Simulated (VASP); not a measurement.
# RhN2 in VASP: a series of runs

RhN2 is run at these levels: PBEsol; tasks: single point.

Everything below comes from runs of VASP 6.6.1. Logs are shortened: lines on timing, memory, paths and dates and some standing lists are left out, and cuts for length are marked.

### 1 The cell of the first run

The typed cell holds 6 atoms: a = 4.088 Å, b = 4.918 Å, c = 2.835 Å, α = 90.00°, β = 90.00°, γ = 90.00°.

### 2 Single point, PBEsol

Input file INCAR:

```
PREC = Accurate
ENCUT = 520
EDIFF = 1E-6
ISMEAR = -1
SIGMA = 0.1
LREAL = F
LASPH = T
NELM = 100
ALGO = Normal
ISIF = 2
LWAVE = F
LCHARG = T
GGA = PS
LELF = T
LVHAR = T
NBANDS = 34
```

Input file KPOINTS:

```
regular mesh
0
Gamma
  6 5 8
```

Input file POSCAR:

```
RhN2
1.0
    4.0875420000      0.0000000000      0.0000000000
    0.0000000000      4.9176890000      0.0000000000
    0.0000000000      0.0000000000      2.8345250000
Rh N
2 4
Direct
    0.5000000000      0.5000000000      0.5000000000
    0.0000000000      0.0000000000      0.0000000000
    0.3785140000      0.9149360000      0.5000000000
    0.6214860000      0.0850640000      0.5176396398
    0.1214860000      0.4149360000      0.0000000000
    0.8785140000      0.5850640000      0.0000000000
```

Potentials or basis: VASP PAW PBE potentials, release 64 (Rh_pv, N).

On the command line:

```console
$ cat potpaw_PBE.64/Rh_pv/POTCAR potpaw_PBE.64/N/POTCAR > POTCAR
$ mpirun -np 1 vasp_std > vasp.out
```

OUTCAR:

```text
PREC = Accurate
   ENCUT = 520
   EDIFF = 1E-6
   ISMEAR = -1
   LREAL = F
   LASPH = T
   NELM = 100
   ISIF = 2
   GGA = PS

 ion  position               nearest neighbor table
   1  0.500  0.500  0.500-   3 2.10   4 2.10   5 2.14   6 2.14   5 2.14   6 2.14
   2  0.000  0.000  0.000-   5 2.10   6 2.10   4 2.11   3 2.14   3 2.14   4 2.17
   3  0.379  0.915  0.500-   4 1.30   1 2.10   2 2.14   2 2.14
   4  0.621  0.085  0.518-   3 1.30   1 2.10   2 2.11   2 2.17
   5  0.121  0.415  0.000-   6 1.30   2 2.10   1 2.14   1 2.14
   6  0.879  0.585  0.000-   5 1.30   2 2.10   1 2.14   1 2.14

  LATTYP: Found a simple orthorhombic cell.
 ALAT       =     2.8345250000
 B/A-ratio  =     1.4420553708
 C/A-ratio  =     1.7349252520

  Lattice vectors:

 A1 = (   0.0000000000,   0.0000000000,   2.8345250000)
 A2 = (   4.0875420000,   0.0000000000,   0.0000000000)
 A3 = (   0.0000000000,   4.9176890000,   0.0000000000)

Analysis of symmetry for initial positions (statically):
=====================================================================
 Subroutine PRICEL returns:
 Original cell was already a primitive cell.

 Routine SETGRP: Setting up the symmetry group for a
 simple orthorhombic supercell.

 Subroutine GETGRP returns: Found  1 space group operations
 (whereof  1 operations were pure point group operations)
 out of a pool of  8 trial point group operations.

The static configuration has the point symmetry C_1 .

Analysis of symmetry for dynamics (positions and initial velocities):
=====================================================================
 Subroutine PRICEL returns:
 Original cell was already a primitive cell.

 Routine SETGRP: Setting up the symmetry group for a
 simple orthorhombic supercell.

 Subroutine GETGRP returns: Found  1 space group operations
 (whereof  1 operations were pure point group operations)
 out of a pool of  8 trial point group operations.

The dynamic configuration has the point symmetry C_1 .

 Subroutine INISYM returns: Found  1 space group operations
 (whereof  1 operations are pure point group operations),
 and found     1 'primitive' translations

----------------------------------------------------------------------------------------

                                     Primitive cell

  volume of cell :      56.9775

  direct lattice vectors                    reciprocal lattice vectors
     4.087542000  0.000000000  0.000000000     0.244645804  0.000000000  0.000000000
     0.000000000  4.917689000  0.000000000     0.000000000  0.203347548  0.000000000
     0.000000000  0.000000000  2.834525000     0.000000000  0.000000000  0.352792796

  length of vectors
     4.087542000  4.917689000  2.834525000     0.244645804  0.203347548  0.352792796

  position of ions in fractional coordinates (direct lattice)
     0.500000000  0.500000000  0.500000000
     0.000000000  0.000000000  0.000000000
     0.378514000  0.914936000  0.500000000
     0.621486000  0.085064000  0.517639640
     0.121486000  0.414936000  0.000000000
     0.878514000  0.585064000  0.000000000

  ion indices of the primitive-cell ions
   primitive index   ion index
                 1           1
                 2           2
                 3           3
                 4           4
                 5           5
                 6           6

----------------------------------------------------------------------------------------

 KPOINTS: regular mesh

Automatic generation of k-mesh.
 Grid dimensions read from file:
 generate k-points for:    6    5    8

 Generating k-lattice:

  Cartesian coordinates                     Fractional coordinates (reciprocal lattice)
     0.040774301  0.000000000  0.000000000     0.166666667  0.000000000  0.000000000
     0.000000000  0.040669510  0.000000000     0.000000000  0.200000000  0.000000000
     0.000000000  0.000000000  0.044099099     0.000000000  0.000000000  0.125000000

  Length of vectors
     0.040774301  0.040669510  0.044099099

  Shift w.r.t. Gamma in fractional coordinates (k-lattice)
     0.000000000  0.000000000  0.000000000

 Subroutine IBZKPT returns following result:
 ===========================================

 Found    122 irreducible k-points:

 Following reciprocal coordinates:
            Coordinates               Weight
  0.000000  0.000000  0.000000      1.000000
  0.166667  0.000000  0.000000      2.000000
  0.333333  0.000000  0.000000      2.000000
  0.500000  0.000000  0.000000      1.000000
  0.000000  0.200000  0.000000      2.000000
  0.166667  0.200000  0.000000      2.000000
[... 16 lines left out ...]
  0.000000  0.200000  0.125000      2.000000
  0.000000 -0.200000  0.125000      2.000000
 [... further k-points ...]
   k-points           NKPTS =    122   k-points in BZ     NKDIM =    122   number of bands    NBANDS=     34
   number of dos      NEDOS =    301   number of ions     NIONS =      6
   total plane-waves  NPLWV =  28800
   dimension x,y,z NGX =    30 NGY =   40 NGZ =   24
   dimension x,y,z NGXF=    60 NGYF=   80 NGZF=   48
   ions per type =               2   4
   NGX,Y,Z   is equivalent  to a cutoff of  12.20, 13.52, 14.08 a.u.
   NGXF,Y,Z  is equivalent  to a cutoff of  24.40, 27.04, 28.15 a.u.
 SYSTEM =  unknown system
   PREC   = accura    normal or accurate (medium, high low for compatibility)
   ISTART =      0    job   : 0-new  1-cont  2-samecut
   ICHARG =      2    charge: 1-file 2-atom 10-const
   ISPIN  =      1    spin polarized calculation?
   LNONCOLLINEAR =      F non collinear calculations
   LSORBIT =      F    spin-orbit coupling
   LASPH  =      T    aspherical Exc in radial PAW
   ENCUT  =  520.0 eV  38.22 Ry    6.18 a.u.   7.60  9.14  5.27*2*pi/ulx,y,z
   NELM   =    100;   NELMIN=  2; NELMDL= -5     # of ELM steps
   EDIFF  = 0.1E-05   stopping-criterion for ELM
   LREAL  =      F    real-space projection
[... 7 lines left out ...]
   TEBEG  =    0.0;   TEEND  =   0.0 temperature during run
   PSTRESS=    0.0 pullay stress
   NELECT =      50.0000    total number of electrons
   NUPDOWN=      -1.0000    fix difference up-down
   EMIN   =  10.00;   EMAX   =-10.00  energy-range for DOS
   EFERMI =   0.00;   METHOD = LEGACY
   ISMEAR =    -1;   SIGMA  =   0.10  broadening in eV -4-tet -1-fermi 0-gaus
   EFERMI_NEDOS =   21; number of points for ismear=-14 and -15
   IALGO  =     38    algorithm
   IMIX   =      4    mixing-type and parameters
     AMIX     =   0.40;   BMIX     =  1.00
     AMIX_MAG =   1.60;   BMIX_MAG =  1.00
  volume/ion in A,a.u.               =       9.50        64.08
  Fermi-wavevector in a.u.,A,eV,Ry     =   1.567342  2.961846 33.423520  2.456559
  Thomas-Fermi vector in A             =   2.669536
   LORBIT       =      0    0 simple, 1 ext, 2 COOP (PROOUT), +10 PAW based schemes
   GGA     = PS    functional components
   LHFCALC =     F    Hartree Fock is set to
   AEXX    =    0.0000 exact exchange contribution
   IVDW    =     0    specifies the selected vdW correction
   LEPSILON=     F    determine dielectric tensor
   LRPA    =     F    only Hartree local field effects (RPA)
 non-spin polarized calculation
  energy-cutoff  :      520.00
  volume of cell :       56.98
 maximum number of plane-waves:      1554
   NGX = 15   NGY = 19   NGZ = 11

 number of electron      50.0000005 magnetization

 Free energy of the ion-electron system (eV)
  ---------------------------------------------------
  ext. energy  EPLUGINS =         0.00000000
  ---------------------------------------------------
  free energy    TOTEN  =       -49.56537462 eV

  energy without entropy =      -49.46517532  energy(sigma->0) =      -49.51527497

 E-fermi :   8.8416     XC(G=0): -13.1399

 val. band max:        8.8415654755   @ k =  -0.3333   0.0000   0.1250
 cond. band min:       8.8485189017   @ k =   0.5000  -0.2000   0.2500
 fundamental gap:      0.0069534262
 Fermi energy:         8.8415660091

 k-point     1 :       0.0000    0.0000    0.0000
  band No.  band energies     occupation
      1     -38.1013      2.00000
      2     -38.0899      2.00000
      3     -38.0212      2.00000
      4     -38.0117      2.00000
      5     -37.9073      2.00000
      6     -37.8822      2.00000
[... 26 lines left out ...]
     33      17.2877      0.00000
     34      19.4995      0.00000

 k-point     2 :       0.1667    0.0000    0.0000
  band No.  band energies     occupation
      1     -38.1014      2.00000
      2     -38.0907      2.00000
      3     -38.0205      2.00000
      4     -38.0123      2.00000
      5     -37.9063      2.00000
      6     -37.8844      2.00000
[... 26 lines left out ...]
     33      18.1808      0.00000
     34      18.6560      0.00000

 k-point     3 :       0.3333    0.0000    0.0000
  band No.  band energies     occupation
      1     -38.1015      2.00000
      2     -38.0928      2.00000
      3     -38.0186      2.00000
      4     -38.0138      2.00000
      5     -37.9030      2.00000
      6     -37.8900      2.00000
[... 26 lines left out ...]
     33      18.8303      0.00000
     34      19.2218      0.00000

 k-point     4 :       0.5000    0.0000    0.0000
  band No.  band energies     occupation
      1     -38.1013      2.00000
      2     -38.0940      2.00000
      3     -38.0167      2.00000
      4     -38.0156      2.00000
      5     -37.8979      2.00000
      6     -37.8962      2.00000
[... 26 lines left out ...]
     33      18.9959      0.00000
     34      19.0062      0.00000

 k-point     5 :       0.0000    0.2000    0.0000
  band No.  band energies     occupation
      1     -38.1002      2.00000
      2     -38.0900      2.00000
      3     -38.0203      2.00000
      4     -38.0126      2.00000
      5     -37.9056      2.00000
      6     -37.8853      2.00000
[... 621 lines left out ...]
 k-point    22 :       0.5000    0.0000    0.1250
  band No.  band energies     occupation
      1     -38.0991      2.00000
      2     -38.0899      2.00000
      3     -38.0512      2.00000
      4     -38.0498      2.00000
      5     -37.8946      2.00000
      6     -37.8928      2.00000
[... 26 lines left out ...]
     33      19.5631      0.00000
     34      19.6476      0.00000

 k-point    23 :       0.0000    0.2000    0.1250
  band No.  band energies     occupation
      1     -38.0973      2.00000
      2     -38.0868      2.00000
      3     -38.0532      2.00000
      4     -38.0483      2.00000
      5     -37.9017      2.00000
      6     -37.8828      2.00000
[... 26 lines left out ...]
     33      18.3335      0.00000
     34      20.2722      0.00000

 k-point    24 :       0.0000   -0.2000    0.1250
  band No.  band energies     occupation
      1     -38.0976      2.00000
      2     -38.0857      2.00000
      3     -38.0552      2.00000
      4     -38.0472      2.00000
      5     -37.9016      2.00000
      6     -37.8829      2.00000
[... 26 lines left out ...]
     33      18.2916      0.00000
     34      20.2631      0.00000

 [... further k-points ...]

------------------------ aborting loop because EDIFF is reached ----------------------------------------

  FORCE on cell =-STRESS in cart. coord.  units (eV):
  Direction    XX          YY          ZZ          XY          YZ          ZX
  --------------------------------------------------------------------------------------
  -------------------------------------------------------------------------------------
  Total       -4.9430121     -4.7849357     -4.0601785     -0.0260164     -0.0974167     -0.1234959
  in kB     -138.9948386   -134.5498158   -114.1700342     -0.7315685     -2.7393038     -3.4726376
  external PRESSURE =    -129.2382295 kB  Pullay stress =       0.0000000 kB

 VOLUME and BASIS-vectors are now :
 -----------------------------------------------------------------------------
  energy-cutoff  :      520.00
  volume of cell :       56.98
      direct lattice vectors                 reciprocal lattice vectors
     4.087542000  0.000000000  0.000000000     0.244645804  0.000000000  0.000000000
     0.000000000  4.917689000  0.000000000     0.000000000  0.203347548  0.000000000
     0.000000000  0.000000000  2.834525000     0.000000000  0.000000000  0.352792796

 POSITION                                       TOTAL-FORCE (eV/Angst)
 -----------------------------------------------------------------------------------
      2.04377      2.45884      1.41726         0.002632      0.001224      0.144671
      0.00000      0.00000      0.00000         0.013233     -0.001910      0.168728
      1.54719      4.49937      1.41726        -0.195759     -0.124934      0.064773
      2.54035      0.41832      1.46726         0.181201      0.123754     -0.387001
      0.49658      2.04053      0.00000         0.232049     -0.131662      0.000144
      3.59096      2.87716      0.00000        -0.233356      0.133527      0.008685
 -----------------------------------------------------------------------------------
    total drift:                                0.000041     -0.000121      0.000022

  FREE ENERGIE OF THE ION-ELECTRON SYSTEM (eV)
  ---------------------------------------------------
  free  energy   TOTEN  =       -49.5653746152 eV

  energy  without entropy=      -49.4651753248  energy(sigma->0) =      -49.51527497
```

It took 4 min on 1 thread of AMD EPYC 7R13, shared host; peak memory 0.28 GiB.

What came out:

| Property | Result |
| --- | --- |
| Free energy | -49.5654 eV |
| Pressure | -12.9 GPa |
| Largest force | 0.445 eV/Å |
| Band gap on the k mesh | zero (bands 25 and 26 overlap by 2.06 eV) |

Forces on the atoms (eV/Å):
```
Rh   0.003  0.001  0.145
Rh   0.013 -0.002  0.169
N   -0.196 -0.125  0.065
N    0.181  0.124 -0.387
N    0.232 -0.132  0.000
N   -0.233  0.134  0.009
```

Levels at points of the mesh, in eV from the Fermi level:
| k point | band 21 | band 22 | band 23 | band 24 | band 25 | band 26 | band 27 | band 28 | band 29 | band 30 |
| --- | --- | --- | --- | --- | --- | --- | --- | --- | --- | --- |
| (0.00, 0.00, 0.00) | -2.87 | -2.50 | -1.86 | -1.71 | -1.44 | -1.21 | 2.51 | 4.47 | 4.52 | 5.57 |
| (0.50, 0.00, 0.00) | -1.84 | -1.84 | -1.47 | -1.47 | 0.47 | 0.48 | 1.96 | 1.98 | 3.22 | 3.23 |
| (0.00, 0.00, 0.50) | -1.96 | -1.93 | -0.11 | -0.10 | 0.20 | 0.21 | 1.53 | 1.54 | 2.89 | 2.97 |
| (0.50, 0.00, 0.50) | -2.73 | -2.68 | -1.67 | -1.66 | 0.54 | 0.57 | 2.88 | 2.91 | 5.29 | 5.43 |

Caveat: the cell stands under tension; the PAW data sets were made with another functional, which shifts forces and pressure a little.

### 3 Single point, PBEsol

INCAR: that of step 2 with these lines changed.

```diff
@@ -2,3 +2,3 @@
 ENCUT = 520
-EDIFF = 1E-6
+EDIFF = 1E-7
 ISMEAR = -1
@@ -7,3 +7,3 @@
 LASPH = T
-NELM = 100
+NELM = 60
 ALGO = Normal
```

Input file KPOINTS:

```
Automatic mesh
0
Gamma
  6 5 8
```

POSCAR: that of step 2 with these lines changed.

```diff
@@ -11,3 +11,3 @@
     0.3785140000      0.9149360000      0.5000000000
-    0.6214860000      0.0850640000      0.5176396398
+    0.6214860000      0.0850640000      0.5000000000
     0.1214860000      0.4149360000      0.0000000000
```

Potentials or basis: VASP PAW PBE potentials, release 64 (Rh_pv, N).

On the command line:

```console
$ cat potpaw_PBE.64/Rh_pv/POTCAR potpaw_PBE.64/N/POTCAR > POTCAR
$ mpirun -np 1 vasp_std > vasp.out
```

OUTCAR:

```text
PREC = Accurate
   ENCUT = 520
   EDIFF = 1E-7
   ISMEAR = -1
   LREAL = F
   LASPH = T
   NELM = 60
   ISIF = 2
   GGA = PS

 ion  position               nearest neighbor table
   1  0.500  0.500  0.500-   3 2.10   4 2.10   5 2.14   6 2.14   5 2.14   6 2.14
   2  0.000  0.000  0.000-   5 2.10   6 2.10   3 2.14   4 2.14   3 2.14   4 2.14
   3  0.379  0.915  0.500-   4 1.30   1 2.10   2 2.14   2 2.14
   4  0.621  0.085  0.500-   3 1.30   1 2.10   2 2.14   2 2.14
   5  0.121  0.415  0.000-   6 1.30   2 2.10   1 2.14   1 2.14
   6  0.879  0.585  0.000-   5 1.30   2 2.10   1 2.14   1 2.14

  LATTYP: Found a simple orthorhombic cell.
 ALAT       =     2.8345250000
 B/A-ratio  =     1.4420553708
 C/A-ratio  =     1.7349252520

  Lattice vectors:

 A1 = (   0.0000000000,   0.0000000000,   2.8345250000)
 A2 = (   4.0875420000,   0.0000000000,   0.0000000000)
 A3 = (   0.0000000000,   4.9176890000,   0.0000000000)

Analysis of symmetry for initial positions (statically):
[... 185 lines left out ...]
 cond. band min:       8.8409275483   @ k =   0.3333   0.4000   0.2500
 fundamental gap:      0.0106503477
 Fermi energy:         8.8385070836

 k-point     1 :       0.0000    0.0000    0.0000
  band No.  band energies     occupation
      1     -38.0974      2.00000
      2     -38.0888      2.00000
      3     -38.0222      2.00000
      4     -38.0124      2.00000
      5     -37.9063      2.00000
      6     -37.8815      2.00000
[... 877 lines left out ...]
     33      17.9005      0.00000
     34      17.9005      0.00000

 [... further k-points ...]

------------------------ aborting loop because EDIFF is reached ----------------------------------------

  FORCE on cell =-STRESS in cart. coord.  units (eV):
  Direction    XX          YY          ZZ          XY          YZ          ZX
  --------------------------------------------------------------------------------------
  -------------------------------------------------------------------------------------
  Total       -4.9383766     -4.7658659     -4.1031815     -0.0000000      0.0000000      0.0000000
  in kB     -138.8644929   -134.0135843   -115.3792558     -0.0000000      0.0000000      0.0000000
  external PRESSURE =    -129.4191110 kB  Pullay stress =       0.0000000 kB

 VOLUME and BASIS-vectors are now :
 -----------------------------------------------------------------------------
  energy-cutoff  :      520.00
  volume of cell :       56.98
      direct lattice vectors                 reciprocal lattice vectors
     4.087542000  0.000000000  0.000000000     0.244645804  0.000000000  0.000000000
     0.000000000  4.917689000  0.000000000     0.000000000  0.203347548  0.000000000
     0.000000000  0.000000000  2.834525000     0.000000000  0.000000000  0.352792796

 POSITION                                       TOTAL-FORCE (eV/Angst)
 -----------------------------------------------------------------------------------
      2.04377      2.45884      1.41726        -0.000000      0.000000      0.000000
      0.00000      0.00000      0.00000        -0.000000      0.000000      0.000000
      1.54719      4.49937      1.41726        -0.232190     -0.132963      0.000000
      2.54035      0.41832      1.41726         0.232190      0.132963     -0.000000
      0.49658      2.04053      0.00000         0.232190     -0.132963     -0.000000
      3.59096      2.87716      0.00000        -0.232190      0.132963      0.000000
 -----------------------------------------------------------------------------------
    total drift:                               -0.000000      0.000000     -0.000000

  FREE ENERGIE OF THE ION-ELECTRON SYSTEM (eV)
  ---------------------------------------------------
  free  energy   TOTEN  =       -49.5750162553 eV

  energy  without entropy=      -49.4747347524  energy(sigma->0) =      -49.52487550
```

Wall time 3.7 min (1 thread of Intel Xeon 8259CL, shared host); peak memory 0.23 GiB.

Results:

```
Free energy            : -49.5750 eV
Pressure               : -12.9 GPa
Largest force          : 0.268 eV/Å
Band gap on the k mesh : zero (bands 25 and 26 overlap by 2.09 eV)
```

Forces on the atoms (eV/Å):
```
Rh   0.000  0.000  0.000
Rh   0.000  0.000  0.000
N   -0.232 -0.133  0.000
N    0.232  0.133  0.000
N    0.232 -0.133  0.000
N   -0.232  0.133  0.000
```

Stress tensor (GPa, compression positive):
```
-13.89   0.00   0.00
  0.00 -13.40   0.00
  0.00   0.00 -11.54
```

Levels at points of the mesh, in eV from the Fermi level:
```
           k point  band 21  band 22  band 23  band 24  band 25  band 26  band 27  band 28  band 29  band 30
(0.00, 0.00, 0.00)    -2.89    -2.50    -1.85    -1.72    -1.44    -1.21     2.51     4.51     4.53     5.56
(0.50, 0.00, 0.00)    -1.83    -1.83    -1.46    -1.46     0.48     0.48     1.98     1.98     3.23     3.23
(0.00, 0.00, 0.50)    -1.94    -1.94    -0.10    -0.10     0.21     0.21     1.54     1.54     2.93     2.93
(0.50, 0.00, 0.50)    -2.70    -2.70    -1.66    -1.66     0.56     0.56     2.90     2.90     5.37     5.37
```

Caveat: the cell stands under tension; the PAW data sets were made with another functional, which shifts forces and pressure a little.

(Continued in part 2 of 3.)
